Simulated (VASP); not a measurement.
# HfSi under strain, part 4 of 4

Aim: follow the pressure of HfSi through compression, expansion and shear. All runs use PBEsol. Left out of this account: 1 further run (self-consistent run: a reference on another mesh). The start is a cell from a database of measured crystal structures.

VASP 6.6.1; PBEsol; plane waves and PAW (Hf_pv, Si).

Still holding for the runs below: Spin-orbit coupling is off here; with elements this heavy it splits and shifts levels by tenths of an eV or more.

So far, pressure (GPa): step 2 (bands, cell as listed) -2.56; step 3 (cell volume +4.0 %) -8.05; step 4 (cell volume +8.0 %) -12.5; step 5 (bands, sheared, principal strains -2.3, +0.4, +1.9 %) -2.26; step 6 (cell volume -4.0 %) 4.24.

## Step 7: Bands, volume times 0.92

The cell is scaled evenly once more. A prediction first. A parabola through the 4 pressures of evenly scaled cells so far, P = -2.54 -153.2 t +310 t² GPa with t = ln(V/V₁) and V₁ the volume at scale 1, gives 12.39 GPa at t = -0.0834.

File INCAR:

```
SYSTEM = HfSi
PREC = Accurate
ENCUT = 400
EDIFF = 1E-06
NELM = 100
ISMEAR = -1
SIGMA = 0.05
LREAL = .FALSE.
ALGO = Normal
GGA = PS
NBANDS = 48
LASPH = .TRUE.
LORBIT = 11
LWAVE = .FALSE.
LCHARG = .FALSE.
KPAR = 8
```

File POSCAR:

```
HfSi
1.0
    6.7001644238      0.0000000000      0.0000000000
    0.0000000000      3.6686050525      0.0000000000
    0.0000000000      0.0000000000      5.0798314393
Hf Si
4 4
Direct
    0.1780000000      0.2500000000      0.1240000000
    0.3220000000      0.7500000000      0.6240000000
    0.6780000000      0.2500000000      0.3760000000
    0.8220000000      0.7500000000      0.8760000000
    0.0400000000      0.2500000000      0.6300000000
    0.4600000000      0.7500000000      0.1300000000
    0.5400000000      0.2500000000      0.8700000000
    0.9600000000      0.7500000000      0.3700000000
```

File KPOINTS:

```
Automatic mesh
0
Gamma
5 8 6
0 0 0
```

File KPOINTS_OPT:

```
Line mode
12
Line-mode
Reciprocal
  0.00000000   0.00000000   0.00000000 GAMMA
  0.00000000   0.50000000   0.00000000 X

  0.00000000   0.50000000   0.00000000 X
  0.00000000   0.50000000   0.50000000 S

  0.00000000   0.50000000   0.50000000 S
  0.00000000   0.00000000   0.50000000 Y

  0.00000000   0.00000000   0.50000000 Y
  0.00000000   0.00000000   0.00000000 GAMMA

  0.00000000   0.00000000   0.00000000 GAMMA
  0.50000000   0.00000000   0.00000000 Z

  0.50000000   0.00000000   0.00000000 Z
  0.50000000   0.50000000   0.00000000 U

  0.50000000   0.50000000   0.00000000 U
  0.50000000   0.50000000   0.50000000 R

  0.50000000   0.50000000   0.50000000 R
  0.50000000   0.00000000   0.50000000 T

  0.50000000   0.00000000   0.50000000 T
  0.50000000   0.00000000   0.00000000 Z

  0.00000000   0.00000000   0.50000000 Y
  0.50000000   0.00000000   0.50000000 T

  0.50000000   0.50000000   0.00000000 U
  0.00000000   0.50000000   0.00000000 X

  0.00000000   0.50000000   0.50000000 S
  0.50000000   0.50000000   0.50000000 R
```

The projector-augmented-wave data sets are Hf_pv and Si (PBE family, release 64).

On the command line:

```sh
$ mpirun -np 8 vasp_std
```

The log of the run:

```text
[... set-up lines as in an earlier step ...]
 entering main loop
       N       E                     dE             d eps       ncg     rms          rms(c)
DAV:   1     0.186259595444E+03    0.18626E+03   -0.23916E+04  5768   0.902E+02
DAV:   2    -0.632639750729E+02   -0.24952E+03   -0.23648E+03  6840   0.251E+02
DAV:   3    -0.746539347749E+02   -0.11390E+02   -0.11235E+02  7384   0.397E+01
DAV:   4    -0.747782178066E+02   -0.12428E+00   -0.12410E+00  7120   0.475E+00
DAV:   5    -0.747795693896E+02   -0.13516E-02   -0.13514E-02  7072   0.476E-01    0.104E+02
DAV:   6    -0.720894596467E+02    0.26901E+01   -0.49090E+00  6808   0.727E+00    0.647E+01
DAV:   7    -0.719056164679E+02    0.18384E+00   -0.30065E+00  7136   0.606E+00    0.780E+00
DAV:   8    -0.717770993804E+02    0.12852E+00   -0.47785E-01  6480   0.238E+00    0.169E+00
DAV:   9    -0.717770909503E+02    0.84301E-05   -0.46355E-02  7008   0.787E-01    0.392E-01
DAV:  10    -0.717769380104E+02    0.15294E-03   -0.93285E-04  6768   0.113E-01    0.120E-01
DAV:  11    -0.717769319628E+02    0.60477E-05   -0.76495E-05  7112   0.312E-02    0.601E-02
DAV:  12    -0.717769319564E+02    0.63683E-08   -0.35438E-06  6256   0.674E-03
   1 F= -.71776932E+02 E0= -.71769235E+02  d E =-.153934E-01
 Start KPOINTS_OPT (optional k-point list driver)
k-point batch [1-60\144]
       N       E                     dE             ncg
DAV:   1    -0.880542602667E+04   -0.60078E+05     5784
DAV:   2    -0.238348881029E+05   -0.15029E+05     6840
DAV:   3    -0.245484214874E+05   -0.71353E+03     7304
DAV:   4    -0.245575876900E+05   -0.91662E+01     7072
DAV:   5    -0.245577058208E+05   -0.11813E+00     7080
DAV:   6    -0.245577081959E+05   -0.23751E-02     7160
DAV:   7    -0.245577082551E+05   -0.59123E-04     7112
DAV:   8    -0.245577082568E+05   -0.17886E-05     5504
DAV:   9    -0.245577082569E+05   -0.96890E-07     4584
[...]
k-point batch [121-144\144]
       N       E                     dE             ncg
DAV:   1     0.310700441292E+05   -0.42383E+05     2312
DAV:   2     0.248346567869E+05   -0.62354E+04     2792
DAV:   3     0.245493971445E+05   -0.28526E+03     3048
DAV:   4     0.245463493624E+05   -0.30478E+01     2888
DAV:   5     0.245463174001E+05   -0.31962E-01     2776
DAV:   6     0.245463168755E+05   -0.52468E-03     2952
DAV:   7     0.245463168653E+05   -0.10132E-04     2744
DAV:   8     0.245463168651E+05   -0.21094E-06     2272
```

It took 39 s on 8 MPI ranks of Intel Xeon Platinum 8488C (Sapphire Rapids), shared host; peak memory 3.4 GiB.

Parts of OUTCAR (step 7):

```text
   ENCUT  =  400.0 eV  29.40 Ry    5.42 a.u.  10.93  5.98  8.28*2*pi/ulx,y,z

   NELECT =      56.0000    total number of electrons

 E-fermi :   8.1521

 k-point     1 :       0.0000    0.0000    0.0000
  band No.  band energies     occupation
    ...
     24       5.8231      2.00000
     25       7.2697      2.00000
     26       7.7643      1.99914
     27       7.8085      1.99793
     28       7.8648      1.99363
     29       8.4526      0.00490
     30       8.9388      0.00000
     31       9.1254      0.00000
     32       9.2612      0.00000
     33       9.6754      0.00000
    ...

  Total        9.0164974     10.4685972     10.0392966      0.0000000      0.0000000      0.0000000
  in kB      115.6945020    134.3270110    128.8184730      0.0000000      0.0000000      0.0000000
  external PRESSURE =     126.2799953 kB  Pullay stress =       0.0000000 kB

 POSITION                                       TOTAL-FORCE (eV/Angst)
 -----------------------------------------------------------------------------------
      1.19263      0.91715      0.62990        -0.428437     -0.000000     -0.055328
      2.15745      2.75145      3.16981         0.428437      0.000000     -0.055328
      4.54271      0.91715      1.91002        -0.428437      0.000000      0.055328
      5.50754      2.75145      4.44993         0.428437      0.000000      0.055328
      0.26801      0.91715      3.20029         0.242966      0.000000      0.972573
      3.08208      2.75145      0.66038        -0.242966      0.000000      0.972573
      3.61809      0.91715      4.41945         0.242966      0.000000     -0.972573
      6.43216      2.75145      1.87954        -0.242966     -0.000000     -0.972573
 -----------------------------------------------------------------------------------
    total drift:                               -0.000000      0.000000     -0.000000

  FREE ENERGIE OF THE ION-ELECTRON SYSTEM (eV)
  ---------------------------------------------------
  free  energy   TOTEN  =       -71.7769319564 eV

  energy  without entropy=      -71.7615385738  energy(sigma->0) =      -71.76923527

[... 5 parts as in an earlier step ...]

[... 11 further parts left out ...]
```

Numbers from this step:

- free energy (TOTEN): -71.7769 eV
- energy at zero smearing: -71.7692 eV
- Fermi energy: 8.152 eV
- pressure: 12.63 GPa

Electronic bands along the path, in eV, zero at the Fermi level; # counts the bands kept:

```csv
point,#11,#12,#13,#14,#15,#16,#17,#18
Γ,-0.88,-0.39,-0.34,-0.29,0.30,0.79,0.97,1.11
0.55 of the way,-1.75,-1.57,-1.19,-1.11,0.87,1.94,2.21,2.33
X,-2.10,-2.10,-1.60,-1.60,2.22,2.22,2.92,2.92
0.45 of the way,-1.58,-1.58,-1.31,-1.31,1.18,1.18,2.34,2.34
S,-0.83,-0.83,-0.60,-0.60,-0.04,-0.04,0.92,0.92
0.45 of the way,-1.73,-1.73,-0.06,-0.06,0.63,0.63,1.59,1.59
Y,-1.40,-1.40,-0.06,-0.06,0.94,0.94,0.97,0.97
0.45 of the way,-1.13,-0.36,-0.23,-0.16,-0.08,0.57,0.76,1.56
Γ,-0.88,-0.39,-0.34,-0.29,0.30,0.79,0.97,1.11
0.55 of the way,-0.93,-0.84,-0.65,-0.15,0.24,0.66,0.74,1.06
Z,-0.83,-0.83,-0.79,-0.79,0.21,0.21,1.12,1.12
0.45 of the way,-1.75,-1.75,-0.99,-0.99,1.32,1.32,2.05,2.05
U,-1.95,-1.95,-1.95,-1.95,3.23,3.23,3.23,3.23
0.45 of the way,-1.87,-1.87,-1.87,-1.87,2.63,2.63,2.63,2.63
R,-1.75,-1.75,-1.75,-1.75,2.08,2.08,2.08,2.08
0.45 of the way,-1.77,-1.77,-0.91,-0.91,1.15,1.15,1.21,1.21
T,-1.41,-1.41,-0.66,-0.66,0.59,0.59,1.37,1.37
0.45 of the way,-1.17,-1.17,-0.60,-0.60,0.68,0.68,0.86,0.86
Z,-0.83,-0.83,-0.79,-0.79,0.21,0.21,1.12,1.12
jump to Y,-1.40,-1.40,-0.06,-0.06,0.94,0.94,0.97,0.97
0.45 of the way,-1.46,-1.46,-0.36,-0.36,0.72,0.72,1.17,1.17
T,-1.41,-1.41,-0.66,-0.66,0.59,0.59,1.37,1.37
jump to U,-1.95,-1.95,-1.95,-1.95,3.23,3.23,3.23,3.23
0.55 of the way,-2.06,-2.06,-1.73,-1.73,2.58,2.58,2.98,2.98
X,-2.10,-2.10,-1.60,-1.60,2.22,2.22,2.92,2.92
jump to S,-0.83,-0.83,-0.60,-0.60,-0.04,-0.04,0.92,0.92
```

Of the projections kept (Hf, Si), the largest for each band there; the rest of the weight can lie on other orbitals:

```csv
point,#11,#12,#13,#14,#15,#16,#17,#18
Γ,Hf 0.93,Hf 0.97,Hf 0.76,Hf 1.00,Hf 0.78,Hf 0.91,Hf 0.96,Hf 0.89
X,Hf 0.88,Hf 0.88,Hf 0.91,Hf 0.91,Hf 0.98,Hf 0.98,Hf 0.81,Hf 0.81
S,Hf 0.86,Hf 0.86,Hf 0.91,Hf 0.91,Hf 0.94,Hf 0.94,Hf 0.81,Hf 0.81
Y,Hf 0.76,Hf 0.76,Hf 0.84,Hf 0.84,Hf 0.96,Hf 0.96,Hf 0.73,Hf 0.73
Γ,Hf 0.93,Hf 0.97,Hf 0.76,Hf 1.00,Hf 0.78,Hf 0.91,Hf 0.96,Hf 0.89
Z,Hf 0.87,Hf 0.87,Hf 0.88,Hf 0.88,Hf 0.73,Hf 0.73,Hf 0.94,Hf 0.94
```

Force by atom:

```csv
atom,x (eV/Å),y (eV/Å),z (eV/Å),size
Hf1,-0.43,0.00,-0.06,0.43
Hf2,0.43,0.00,-0.06,0.43
Hf3,-0.43,0.00,0.06,0.43
Hf4,0.43,0.00,0.06,0.43
Si5,0.24,0.00,0.97,1.00
Si6,-0.24,0.00,0.97,1.00
Si7,0.24,0.00,-0.97,1.00
Si8,-0.24,0.00,-0.97,1.00
```

 The pressure is 12.63 GPa. The parabola predicted 12.39 GPa, -0.24 GPa off.

## Step 8: Bands, atoms displaced by up to 0.14 Å

The atoms are moved off their sites at random, as a crude picture of disorder.

INCAR is that of step 7.

File POSCAR:

```
HfSi
1.0
    6.8890000000      0.0000000000      0.0000000000
    0.0000000000      3.7720000000      0.0000000000
    0.0000000000      0.0000000000      5.2230000000
Hf Si
4 4
Direct
    0.1853630000      0.2467430000      0.1439270000
    0.3356620000      0.7568630000      0.6054380000
    0.6895630000      0.2480110000      0.3678970000
    0.8388110000      0.7453300000      0.8699390000
    0.0283920000      0.2548270000      0.6167900000
    0.4559850000      0.7497280000      0.1286680000
    0.5393380000      0.2733010000      0.8805720000
    0.9692640000      0.7623940000      0.3713390000
```

KPOINTS is that of step 7.

KPOINTS_OPT is that of step 7.

On the command line:

```sh
$ mpirun -np 8 vasp_std
```

The log of the run:

```text
[... set-up lines as in an earlier step ...]
 entering main loop
       N       E                     dE             d eps       ncg     rms          rms(c)
DAV:   1     0.180799166818E+03    0.18080E+03   -0.23802E+04 11784   0.890E+02
DAV:   2    -0.633995365661E+02   -0.24420E+03   -0.23148E+03 13896   0.247E+02
DAV:   3    -0.747330511427E+02   -0.11334E+02   -0.11166E+02 15056   0.390E+01
DAV:   4    -0.748760164739E+02   -0.14297E+00   -0.14269E+00 14616   0.502E+00
DAV:   5    -0.748777882567E+02   -0.17718E-02   -0.17715E-02 14560   0.529E-01    0.922E+01
DAV:   6    -0.717386371274E+02    0.31392E+01   -0.62300E+00 14000   0.797E+00    0.571E+01
DAV:   7    -0.715679251221E+02    0.17071E+00   -0.33575E+00 14576   0.626E+00    0.839E+00
DAV:   8    -0.714374459636E+02    0.13048E+00   -0.48076E-01 13296   0.260E+00    0.197E+00
DAV:   9    -0.714337930631E+02    0.36529E-02   -0.94349E-02 14392   0.123E+00    0.758E-01
DAV:  10    -0.714322921175E+02    0.15009E-02   -0.12756E-02 14432   0.525E-01    0.270E-01
DAV:  11    -0.714322371763E+02    0.54941E-04   -0.15115E-03 14424   0.166E-01    0.120E-01
DAV:  12    -0.714322234408E+02    0.13735E-04   -0.16108E-04 14032   0.553E-02    0.476E-02
DAV:  13    -0.714322206379E+02    0.28030E-05   -0.19974E-05 14432   0.182E-02    0.138E-02
DAV:  14    -0.714322198320E+02    0.80589E-06   -0.22079E-06 10184   0.657E-03
   1 F= -.71432220E+02 E0= -.71421627E+02  d E =-.211854E-01
 Start KPOINTS_OPT (optional k-point list driver)
k-point batch [1-122\144]
       N       E                     dE             ncg
DAV:   1    -0.238458132550E+05   -0.14206E+06    11784
DAV:   2    -0.540909575223E+05   -0.30245E+05    13944
DAV:   3    -0.555425231657E+05   -0.14516E+04    15024
DAV:   4    -0.555628650521E+05   -0.20342E+02    14560
DAV:   5    -0.555631469038E+05   -0.28185E+00    14624
DAV:   6    -0.555631528986E+05   -0.59949E-02    14816
DAV:   7    -0.555631530367E+05   -0.13812E-03    14776
DAV:   8    -0.555631530403E+05   -0.35437E-05    11080
DAV:   9    -0.555631530406E+05   -0.27762E-06     9352
k-point batch [123-144\144]
       N       E                     dE             ncg
DAV:   1     0.898426984429E+05   -0.38972E+05     2136
DAV:   2     0.842142726213E+05   -0.56284E+04     2544
DAV:   3     0.839515429175E+05   -0.26273E+03     2712
DAV:   4     0.839482316490E+05   -0.33113E+01     2688
DAV:   5     0.839481912918E+05   -0.40357E-01     2600
DAV:   6     0.839481905518E+05   -0.73999E-03     2736
DAV:   7     0.839481905366E+05   -0.15190E-04     2608
DAV:   8     0.839481905363E+05   -0.35984E-06     2040
```

Run time: 70 s. Hardware: 8 MPI ranks; peak memory 5.9 GiB.

From OUTCAR (step 8):

```text
   NELECT =      56.0000    total number of electrons

 E-fermi :   7.4256

 k-point     1 :       0.0000    0.0000    0.0000
  band No.  band energies     occupation
    ...
     24       5.0056      2.00000
     25       6.6178      2.00000
     26       6.8725      1.99997
     27       7.2298      1.96095
     28       7.3905      1.33740
     29       7.5068      0.32922
     30       8.0062      0.00002
     31       8.1990      0.00000
     32       8.4990      0.00000
     33       8.8356      0.00000
    ...

  Total       -2.4422771      0.6302968      0.2845661     -0.2389292      0.4776501     -1.1658906
  in kB      -28.8308615      7.4405971      3.3592771     -2.8205379      5.6386163    -13.7632339
  external PRESSURE =      -6.0103291 kB  Pullay stress =       0.0000000 kB

 POSITION                                       TOTAL-FORCE (eV/Angst)
 -----------------------------------------------------------------------------------
      1.27697      0.93071      0.75173        -0.480311      0.371789     -1.592529
      2.31238      2.85489      3.16220        -0.479302      0.086370      1.263873
      4.75040      0.93550      1.92153        -1.087088      0.294543      0.164568
      5.77857      2.81138      4.54369        -0.898011      0.513717      0.798488
      0.19559      0.96121      3.22149         1.939429      0.081186      1.788370
      3.14128      2.82797      0.67203         0.717214      0.539874      0.501165
      3.71550      1.03089      4.59923         0.793947     -1.139028     -1.714678
      6.67726      2.87575      1.93950        -0.505878     -0.748453     -1.209256
 -----------------------------------------------------------------------------------
    total drift:                               -0.000042      0.000164     -0.000040

  FREE ENERGIE OF THE ION-ELECTRON SYSTEM (eV)
  ---------------------------------------------------
  free  energy   TOTEN  =       -71.4322198320 eV

  energy  without entropy=      -71.4110344700  energy(sigma->0) =      -71.42162715

[... 5 parts as in an earlier step ...]

[... 12 further parts left out ...]
```

Numbers from this step:

- SCF cycles: 14
- irreducible k-points: 122
- symmetry operations: 1
- free energy (TOTEN): -71.4322 eV
- energy at zero smearing: -71.4216 eV
- Fermi energy: 7.426 eV
- pressure: -0.6010 GPa

The electronic bands at the labelled points (eV, zero at the Fermi level; # counts the bands kept):

```csv
point,#11,#12,#13,#14,#15,#16,#17,#18
Γ,-0.81,-0.55,-0.20,-0.04,0.08,0.58,0.77,1.07
0.45 of the way,-1.42,-1.19,-1.01,-0.83,0.46,1.46,1.64,1.90
X,-2.11,-1.83,-1.54,-1.44,1.95,2.04,2.29,2.81
0.45 of the way,-1.52,-1.38,-1.27,-1.14,1.05,1.26,1.91,2.12
S,-0.81,-0.60,-0.45,-0.38,-0.04,0.07,0.40,0.99
0.45 of the way,-1.61,-1.44,-0.17,0.16,0.37,0.82,1.32,1.54
Y,-1.39,-1.18,-0.12,0.01,0.64,0.73,0.79,1.03
0.55 of the way,-0.81,-0.43,-0.34,-0.26,0.02,0.45,0.64,1.34
Γ,-0.81,-0.55,-0.20,-0.04,0.08,0.58,0.77,1.07
0.55 of the way,-0.87,-0.78,-0.57,-0.23,0.01,0.65,0.73,1.02
Z,-0.89,-0.88,-0.77,-0.62,0.06,0.15,0.92,1.24
0.55 of the way,-1.79,-1.73,-1.08,-1.04,1.32,1.46,2.05,2.26
U,-1.91,-1.80,-1.77,-1.70,2.64,2.74,2.84,2.94
0.45 of the way,-1.81,-1.71,-1.65,-1.56,2.10,2.34,2.45,2.62
R,-1.70,-1.60,-1.44,-1.39,1.54,1.86,2.00,2.22
0.45 of the way,-1.71,-1.55,-0.94,-0.59,0.72,1.02,1.13,1.41
T,-1.67,-1.27,-0.59,-0.46,0.26,0.68,0.95,1.43
0.45 of the way,-1.47,-1.11,-0.56,-0.39,0.40,0.60,0.85,0.92
Z,-0.89,-0.88,-0.77,-0.62,0.06,0.15,0.92,1.24
jump to Y,-1.39,-1.18,-0.12,0.01,0.64,0.73,0.79,1.03
0.55 of the way,-1.59,-1.30,-0.42,-0.29,0.39,0.70,0.84,1.28
T,-1.67,-1.27,-0.59,-0.46,0.26,0.68,0.95,1.43
jump to U,-1.91,-1.80,-1.77,-1.70,2.64,2.74,2.84,2.94
0.55 of the way,-2.02,-1.80,-1.64,-1.55,2.22,2.34,2.47,2.75
X,-2.11,-1.83,-1.54,-1.44,1.95,2.04,2.29,2.81
jump to S,-0.81,-0.60,-0.45,-0.38,-0.04,0.07,0.40,0.99
```

Of the projections kept (Hf, Si), the largest for each band there; the rest of the weight can lie on other orbitals:

```csv
point,#11,#12,#13,#14,#15,#16,#17,#18
Γ,Hf 0.93,Hf 0.85,Hf 0.97,Hf 0.86,Hf 0.83,Hf 0.90,Hf 0.92,Hf 0.92
X,Hf 0.87,Hf 0.90,Hf 0.92,Hf 0.92,Hf 0.97,Hf 0.89,Hf 0.87,Hf 0.87
S,Hf 0.90,Hf 0.92,Hf 0.88,Hf 0.89,Hf 0.93,Hf 0.97,Hf 0.80,Hf 0.84
Y,Hf 0.77,Hf 0.75,Hf 0.84,Hf 0.87,Hf 0.93,Hf 0.72,Hf 0.67,Hf 0.91
Γ,Hf 0.93,Hf 0.85,Hf 0.97,Hf 0.86,Hf 0.83,Hf 0.90,Hf 0.92,Hf 0.92
Z,Hf 0.85,Hf 0.85,Hf 0.90,Hf 0.88,Hf 0.66,Hf 0.76,Hf 0.96,Hf 0.94
```

Force by atom:

```csv
atom,x (eV/Å),y (eV/Å),z (eV/Å),size
Hf1,-0.48,0.37,-1.59,1.70
Hf2,-0.48,0.09,1.26,1.35
Hf3,-1.09,0.29,0.16,1.14
Hf4,-0.90,0.51,0.80,1.31
Si5,1.94,0.08,1.79,2.64
Si6,0.72,0.54,0.50,1.03
Si7,0.79,-1.14,-1.71,2.21
Si8,-0.51,-0.75,-1.21,1.51
```

 The pressure is -0.60 GPa, and the symmetry operations fall from 8 to 1.

## Step 9: Side by side

| cell | mesh | pressure (GPa) | gap (eV) |
| --- | --- | --- | --- |
| cell as listed | 5×8×6 | -2.56 | none |
| volume times 1.04 | 5×8×6 | -8.05 | none |
| volume times 1.08 | 5×8×6 | -12.50 | none |
| sheared, principal strains -2.3, +0.4, +1.9 % | 5×8×6 | -2.26 | none |
| volume times 0.96 | 5×8×6 | 4.24 | none |
| volume times 0.92 | 5×8×6 | 12.63 | none |
| atoms displaced by up to 0.14 Å | 5×8×6 | -0.60 | none |

## Step 10: Outcome

```
pressure, cell as listed                                    : -2.56 GPa
pressure, volume times 1.04                                 : -8.05 GPa
pressure, volume times 1.08                                 : -12.5 GPa
pressure, sheared, principal strains -2.3, +0.4, +1.9 %     : -2.26 GPa
pressure, volume times 0.96                                 : 4.24 GPa
pressure, volume times 0.92                                 : 12.6 GPa
pressure, atoms displaced by up to 0.14 Å                   : -0.601 GPa
bulk modulus at the listed volume, shape and positions held : 154 GPa
```

What this shows: The slope of pressure against ln V at the listed volume gives a bulk modulus of 154 GPa at fixed shape and positions, an upper bound since the atoms bear forces. The atoms were not relaxed in the changed cells. Spin-orbit coupling is left out, and with elements this heavy it would split and shift bands near the Fermi level.

[Lines on the potential files, build, host, timing and source positions are cut from VASP's logs without a mark.]

[Logs are printed without paths, hosts, clocks, repeated set-up lines and the standing remarks that a program may print on its own settings, such as how far it seeks lower states.]

[Hosts, paths, dates, database ids (printed as entryN), source tags and the programs' standing remarks are cut or masked in the printed files.]

[A measured line is paired with the nearest computed mode of its activity, which favours agreement.]

[In band tables of VASP the shares of atoms and orbitals are scaled to a sum of 1 inside the atoms' spheres.]
